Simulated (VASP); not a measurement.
# LuPt3 (Pm-3m) in VASP: single point with LDA

Aim: the single point of LuPt3 with LDA.

Program: VASP 6.6.1. These are calculated values, not measurements. Logs are shortened: lines on timing, memory, paths and dates and some standing lists are left out, and cuts for length are marked.

### Step 1. The cell of the first run

Symmetry: Pm-3m, No. 221, cubic system. The conventional cell has a = 4.027 Å, b = 4.027 Å, c = 4.027 Å, α = 90.00°, β = 90.00°, γ = 90.00°. Within 3.8 Å of Lu (site symmetry m-3m) lie 12 Pt at 2.85 Å. Within 3.8 Å of Pt (site symmetry 4/mmm) lie 4 Lu at 2.85 Å and 8 Pt at 2.85 Å.

### Step 2. Single point, LDA

INCAR

```
PREC = Accurate
ENCUT = 600
EDIFF = 1E-6
ISMEAR = -1
SIGMA = 0.1
LREAL = F
LASPH = T
NELM = 120
ALGO = Normal
ISIF = 2
LWAVE = F
LCHARG = F
GGA = CA
NBANDS = 36
GGA_COMPAT = F
```

KPOINTS

```
Automatic mesh
0
Gamma
  6 6 6
```

POSCAR

```
LuPt3
1.0
    4.0270000000      0.0000000000      0.0000000000
    0.0000000000      4.0270000000      0.0000000000
    0.0000000000      0.0000000000      4.0270000000
Lu Pt
1 3
Direct
    0.0000000000      0.0000000000      0.0000000000
    0.0000000000      0.5000000000      0.5000000000
    0.5000000000      0.0000000000      0.5000000000
    0.5000000000      0.5000000000      0.0000000000
```

Potentials or basis: VASP PAW PBE potentials, release 64 (Lu, Pt).

Launch:

```sh
> cat potpaw_PBE.64/Lu/POTCAR potpaw_PBE.64/Pt/POTCAR > POTCAR
> mpirun -np 1 vasp_std > vasp.out
```

OUTCAR:

```text
PREC = Accurate
   ENCUT = 600
   EDIFF = 1E-6
   ISMEAR = -1
   LREAL = F
   LASPH = T
   NELM = 120
   ISIF = 2
   GGA = CA

 ion  position               nearest neighbor table
   1  0.000  0.000  0.000-   2 2.85   3 2.85   4 2.85   2 2.85   3 2.85   2 2.85   4 2.85   2 2.85
                             3 2.85   4 2.85   3 2.85   4 2.85
   2  0.000  0.500  0.500-   1 2.85   3 2.85   4 2.85   1 2.85   4 2.85   1 2.85   3 2.85   1 2.85
                             3 2.85   4 2.85   4 2.85   3 2.85
   3  0.500  0.000  0.500-   1 2.85   2 2.85   4 2.85   1 2.85   4 2.85   2 2.85   4 2.85   4 2.85
                             1 2.85   2 2.85   1 2.85   2 2.85
   4  0.500  0.500  0.000-   1 2.85   2 2.85   3 2.85   2 2.85   3 2.85   1 2.85   3 2.85   3 2.85
                             1 2.85   2 2.85   2 2.85   1 2.85

  LATTYP: Found a simple cubic cell.
 ALAT       =     4.0270000000

  Lattice vectors:

 A1 = (   4.0270000000,   0.0000000000,   0.0000000000)
 A2 = (   0.0000000000,   4.0270000000,   0.0000000000)
 A3 = (   0.0000000000,   0.0000000000,   4.0270000000)

Analysis of symmetry for initial positions (statically):
=====================================================================
 Subroutine PRICEL returns:
 Original cell was already a primitive cell.

 Routine SETGRP: Setting up the symmetry group for a
 simple cubic supercell.

 Subroutine GETGRP returns: Found 48 space group operations
 (whereof 48 operations were pure point group operations)
 out of a pool of 48 trial point group operations.

The static configuration has the point symmetry O_h .

Analysis of symmetry for dynamics (positions and initial velocities):
=====================================================================
 Subroutine PRICEL returns:
 Original cell was already a primitive cell.

 Routine SETGRP: Setting up the symmetry group for a
 simple cubic supercell.

 Subroutine GETGRP returns: Found 48 space group operations
 (whereof 48 operations were pure point group operations)
 out of a pool of 48 trial point group operations.

The dynamic configuration has the point symmetry O_h .

 Subroutine INISYM returns: Found 48 space group operations
 (whereof 48 operations are pure point group operations),
 and found     1 'primitive' translations

----------------------------------------------------------------------------------------

                                     Primitive cell

  volume of cell :      65.3048

  direct lattice vectors                    reciprocal lattice vectors
     4.027000000  0.000000000  0.000000000     0.248323814  0.000000000  0.000000000
     0.000000000  4.027000000  0.000000000     0.000000000  0.248323814  0.000000000
     0.000000000  0.000000000  4.027000000     0.000000000  0.000000000  0.248323814

  length of vectors
     4.027000000  4.027000000  4.027000000     0.248323814  0.248323814  0.248323814

  position of ions in fractional coordinates (direct lattice)
     0.000000000  0.000000000  0.000000000
     0.000000000  0.500000000  0.500000000
     0.500000000  0.000000000  0.500000000
     0.500000000  0.500000000  0.000000000

  ion indices of the primitive-cell ions
   primitive index   ion index
                 1           1
                 2           2
                 3           3
                 4           4

----------------------------------------------------------------------------------------

 KPOINTS: Automatic mesh

Automatic generation of k-mesh.
 Grid dimensions read from file:
 generate k-points for:    6    6    6

 Generating k-lattice:

  Cartesian coordinates                     Fractional coordinates (reciprocal lattice)
     0.041387302  0.000000000  0.000000000     0.166666667  0.000000000  0.000000000
     0.000000000  0.041387302  0.000000000     0.000000000  0.166666667  0.000000000
     0.000000000  0.000000000  0.041387302     0.000000000  0.000000000  0.166666667

  Length of vectors
     0.041387302  0.041387302  0.041387302

  Shift w.r.t. Gamma in fractional coordinates (k-lattice)
     0.000000000  0.000000000  0.000000000

 Subroutine IBZKPT returns following result:
 ===========================================

 Found     20 irreducible k-points:

 Following reciprocal coordinates:
            Coordinates               Weight
  0.000000  0.000000  0.000000      1.000000
  0.166667  0.000000  0.000000      6.000000
  0.333333  0.000000  0.000000      6.000000
  0.500000  0.000000  0.000000      3.000000
  0.166667  0.166667  0.000000     12.000000
  0.333333  0.166667  0.000000     24.000000
[... 12 lines left out ...]
  0.500000  0.500000  0.333333      6.000000
  0.500000  0.500000  0.500000      1.000000
   k-points           NKPTS =     20   k-points in BZ     NKDIM =     20   number of bands    NBANDS=     36
   number of dos      NEDOS =    301   number of ions     NIONS =      4
   total plane-waves  NPLWV =  32768
   dimension x,y,z NGX =    32 NGY =   32 NGZ =   32
   dimension x,y,z NGXF=    64 NGYF=   64 NGZF=   64
   ions per type =               1   3
   NGX,Y,Z   is equivalent  to a cutoff of  13.21, 13.21, 13.21 a.u.
   NGXF,Y,Z  is equivalent  to a cutoff of  26.42, 26.42, 26.42 a.u.
 SYSTEM =  unknown system
   PREC   = accura    normal or accurate (medium, high low for compatibility)
   ISTART =      0    job   : 0-new  1-cont  2-samecut
   ICHARG =      2    charge: 1-file 2-atom 10-const
   ISPIN  =      1    spin polarized calculation?
   LNONCOLLINEAR =      F non collinear calculations
   LSORBIT =      F    spin-orbit coupling
   LASPH  =      T    aspherical Exc in radial PAW
   ENCUT  =  600.0 eV  44.10 Ry    6.64 a.u.   8.04  8.04  8.04*2*pi/ulx,y,z
   NELM   =    120;   NELMIN=  2; NELMDL= -5     # of ELM steps
   EDIFF  = 0.1E-05   stopping-criterion for ELM
   LREAL  =      F    real-space projection
   EDIFFG = 0.1E-04   stopping-criterion for IOM
   NSW    =      0    number of steps for IOM
   IBRION =     -1    ionic relax: 0-MD 1-quasi-New 2-CG
   NFREE  =      0    steps in history (QN), initial steepest desc. (CG)
   ISIF   =      2    stress and relaxation
   ISYM   =      2    0-nonsym 1-usesym 2-fastsym
   POTIM  = 0.5000    time-step for ionic-motion
   TEBEG  =    0.0;   TEEND  =   0.0 temperature during run
   PSTRESS=    0.0 pullay stress
   NELECT =      55.0000    total number of electrons
   NUPDOWN=      -1.0000    fix difference up-down
   EMIN   =  10.00;   EMAX   =-10.00  energy-range for DOS
   EFERMI =   0.00;   METHOD = LEGACY
   ISMEAR =    -1;   SIGMA  =   0.10  broadening in eV -4-tet -1-fermi 0-gaus
   EFERMI_NEDOS =   21; number of points for ismear=-14 and -15
   IALGO  =     38    algorithm
   IMIX   =      4    mixing-type and parameters
     AMIX     =   0.40;   BMIX     =  1.00
     AMIX_MAG =   1.60;   BMIX_MAG =  1.00
  volume/ion in A,a.u.               =      16.33       110.17
  Fermi-wavevector in a.u.,A,eV,Ry     =   1.546016  2.921547 32.520193  2.390167
  Thomas-Fermi vector in A             =   2.651313
   LORBIT       =      0    0 simple, 1 ext, 2 COOP (PROOUT), +10 PAW based schemes
   GGA     = CA    functional components
   LHFCALC =     F    Hartree Fock is set to
   AEXX    =    0.0000 exact exchange contribution
   IVDW    =     0    specifies the selected vdW correction
   LEPSILON=     F    determine dielectric tensor
   LRPA    =     F    only Hartree local field effects (RPA)
 non-spin polarized calculation
  energy-cutoff  :      600.00
  volume of cell :       65.30
 maximum number of plane-waves:      2212
   NGX = 17   NGY = 17   NGZ = 17

 number of electron      55.0000020 magnetization

 Free energy of the ion-electron system (eV)
  ---------------------------------------------------
  ext. energy  EPLUGINS =         0.00000000
  ---------------------------------------------------
  free energy    TOTEN  =       -32.11088691 eV

  energy without entropy =      -32.02855688  energy(sigma->0) =      -32.06972190

 E-fermi :   8.2474     XC(G=0): -13.4856

 val. band max:        8.2268169604   @ k =   0.3333   0.1667   0.1667
 cond. band min:       8.2548282755   @ k =   0.3333   0.3333   0.3333
 fundamental gap:      0.0280113151
 Fermi energy:         8.2473816446

 k-point     1 :       0.0000    0.0000    0.0000
  band No.  band energies     occupation
      1     -46.3545      2.00000
      2     -17.3267      2.00000
      3     -17.3267      2.00000
      4     -17.3267      2.00000
      5      -0.7070      2.00000
      6       2.2736      2.00000
[... 28 lines left out ...]
     35      15.5792      0.00000
     36      18.9202      0.00000

 k-point     2 :       0.1667    0.0000    0.0000
  band No.  band energies     occupation
      1     -46.3539      2.00000
      2     -17.3555      2.00000
      3     -17.3306      2.00000
      4     -17.3306      2.00000
      5      -0.3278      2.00000
      6       2.4282      2.00000
[... 28 lines left out ...]
     35      15.4759      0.00000
     36      16.4772      0.00000

 k-point     3 :       0.3333    0.0000    0.0000
  band No.  band energies     occupation
      1     -46.3526      2.00000
      2     -17.4123      2.00000
      3     -17.3384      2.00000
      4     -17.3384      2.00000
      5       0.7112      2.00000
      6       2.6515      2.00000
[... 28 lines left out ...]
     35      16.4187      0.00000
     36      16.4187      0.00000
[... 586 lines left out ...]
 k-point    19 :       0.5000    0.5000    0.3333
  band No.  band energies     occupation
      1     -46.3509      2.00000
      2     -17.3870      2.00000
      3     -17.3870      2.00000
      4     -17.3733      2.00000
      5       2.1490      2.00000
      6       2.1517      2.00000
[... 28 lines left out ...]
     35      15.2905      0.00000
     36      18.2761      0.00000

 k-point    20 :       0.5000    0.5000    0.5000
  band No.  band energies     occupation
      1     -46.3509      2.00000
      2     -17.3792      2.00000
      3     -17.3792      2.00000
      4     -17.3792      2.00000
      5       1.9265      2.00000
      6       1.9265      2.00000
[... 28 lines left out ...]
     35      14.8990      0.00000
     36      18.1162      0.00000

------------------------ aborting loop because EDIFF is reached ----------------------------------------

  FORCE on cell =-STRESS in cart. coord.  units (eV):
  Direction    XX          YY          ZZ          XY          YZ          ZX
  --------------------------------------------------------------------------------------
  -------------------------------------------------------------------------------------
  Total       -1.5988726     -1.5988726     -1.5988726      0.0000000     -0.0000000     -0.0000000
  in kB      -39.2265002    -39.2265002    -39.2265002      0.0000000     -0.0000000     -0.0000000
  external PRESSURE =     -39.2265002 kB  Pullay stress =       0.0000000 kB

 VOLUME and BASIS-vectors are now :
 -----------------------------------------------------------------------------
  energy-cutoff  :      600.00
  volume of cell :       65.30
      direct lattice vectors                 reciprocal lattice vectors
     4.027000000  0.000000000  0.000000000     0.248323814  0.000000000  0.000000000
     0.000000000  4.027000000  0.000000000     0.000000000  0.248323814  0.000000000
     0.000000000  0.000000000  4.027000000     0.000000000  0.000000000  0.248323814

 POSITION                                       TOTAL-FORCE (eV/Angst)
 -----------------------------------------------------------------------------------
      0.00000      0.00000      0.00000         0.000000      0.000000      0.000000
      0.00000      2.01350      2.01350         0.000000      0.000000      0.000000
      2.01350      0.00000      2.01350         0.000000      0.000000      0.000000
      2.01350      2.01350      0.00000         0.000000      0.000000      0.000000
 -----------------------------------------------------------------------------------
    total drift:                                0.000000     -0.000000     -0.000000

  FREE ENERGIE OF THE ION-ELECTRON SYSTEM (eV)
  ---------------------------------------------------
  free  energy   TOTEN  =       -32.1108869117 eV

  energy  without entropy=      -32.0285568839  energy(sigma->0) =      -32.06972190
```

Run time: 47 s. Hardware: 1 thread of Intel Xeon 8259CL, shared host; peak memory 0.19 GiB.

What came out:

```yaml
Free_energy: -32.1109 eV
Pressure: -3.9 GPa
Band_gap_on_the_k_mesh: zero (an odd number of electrons rules out a gap without spin polarisation)
```

Caveat: the cell stands under tension; the PAW data sets were made with another functional, which shifts forces and pressure a little; spin-orbit coupling is left out, which moves the levels of the heavy elements.

The gap in the log of VASP goes by the Fermi energy; the results here count the filled bands.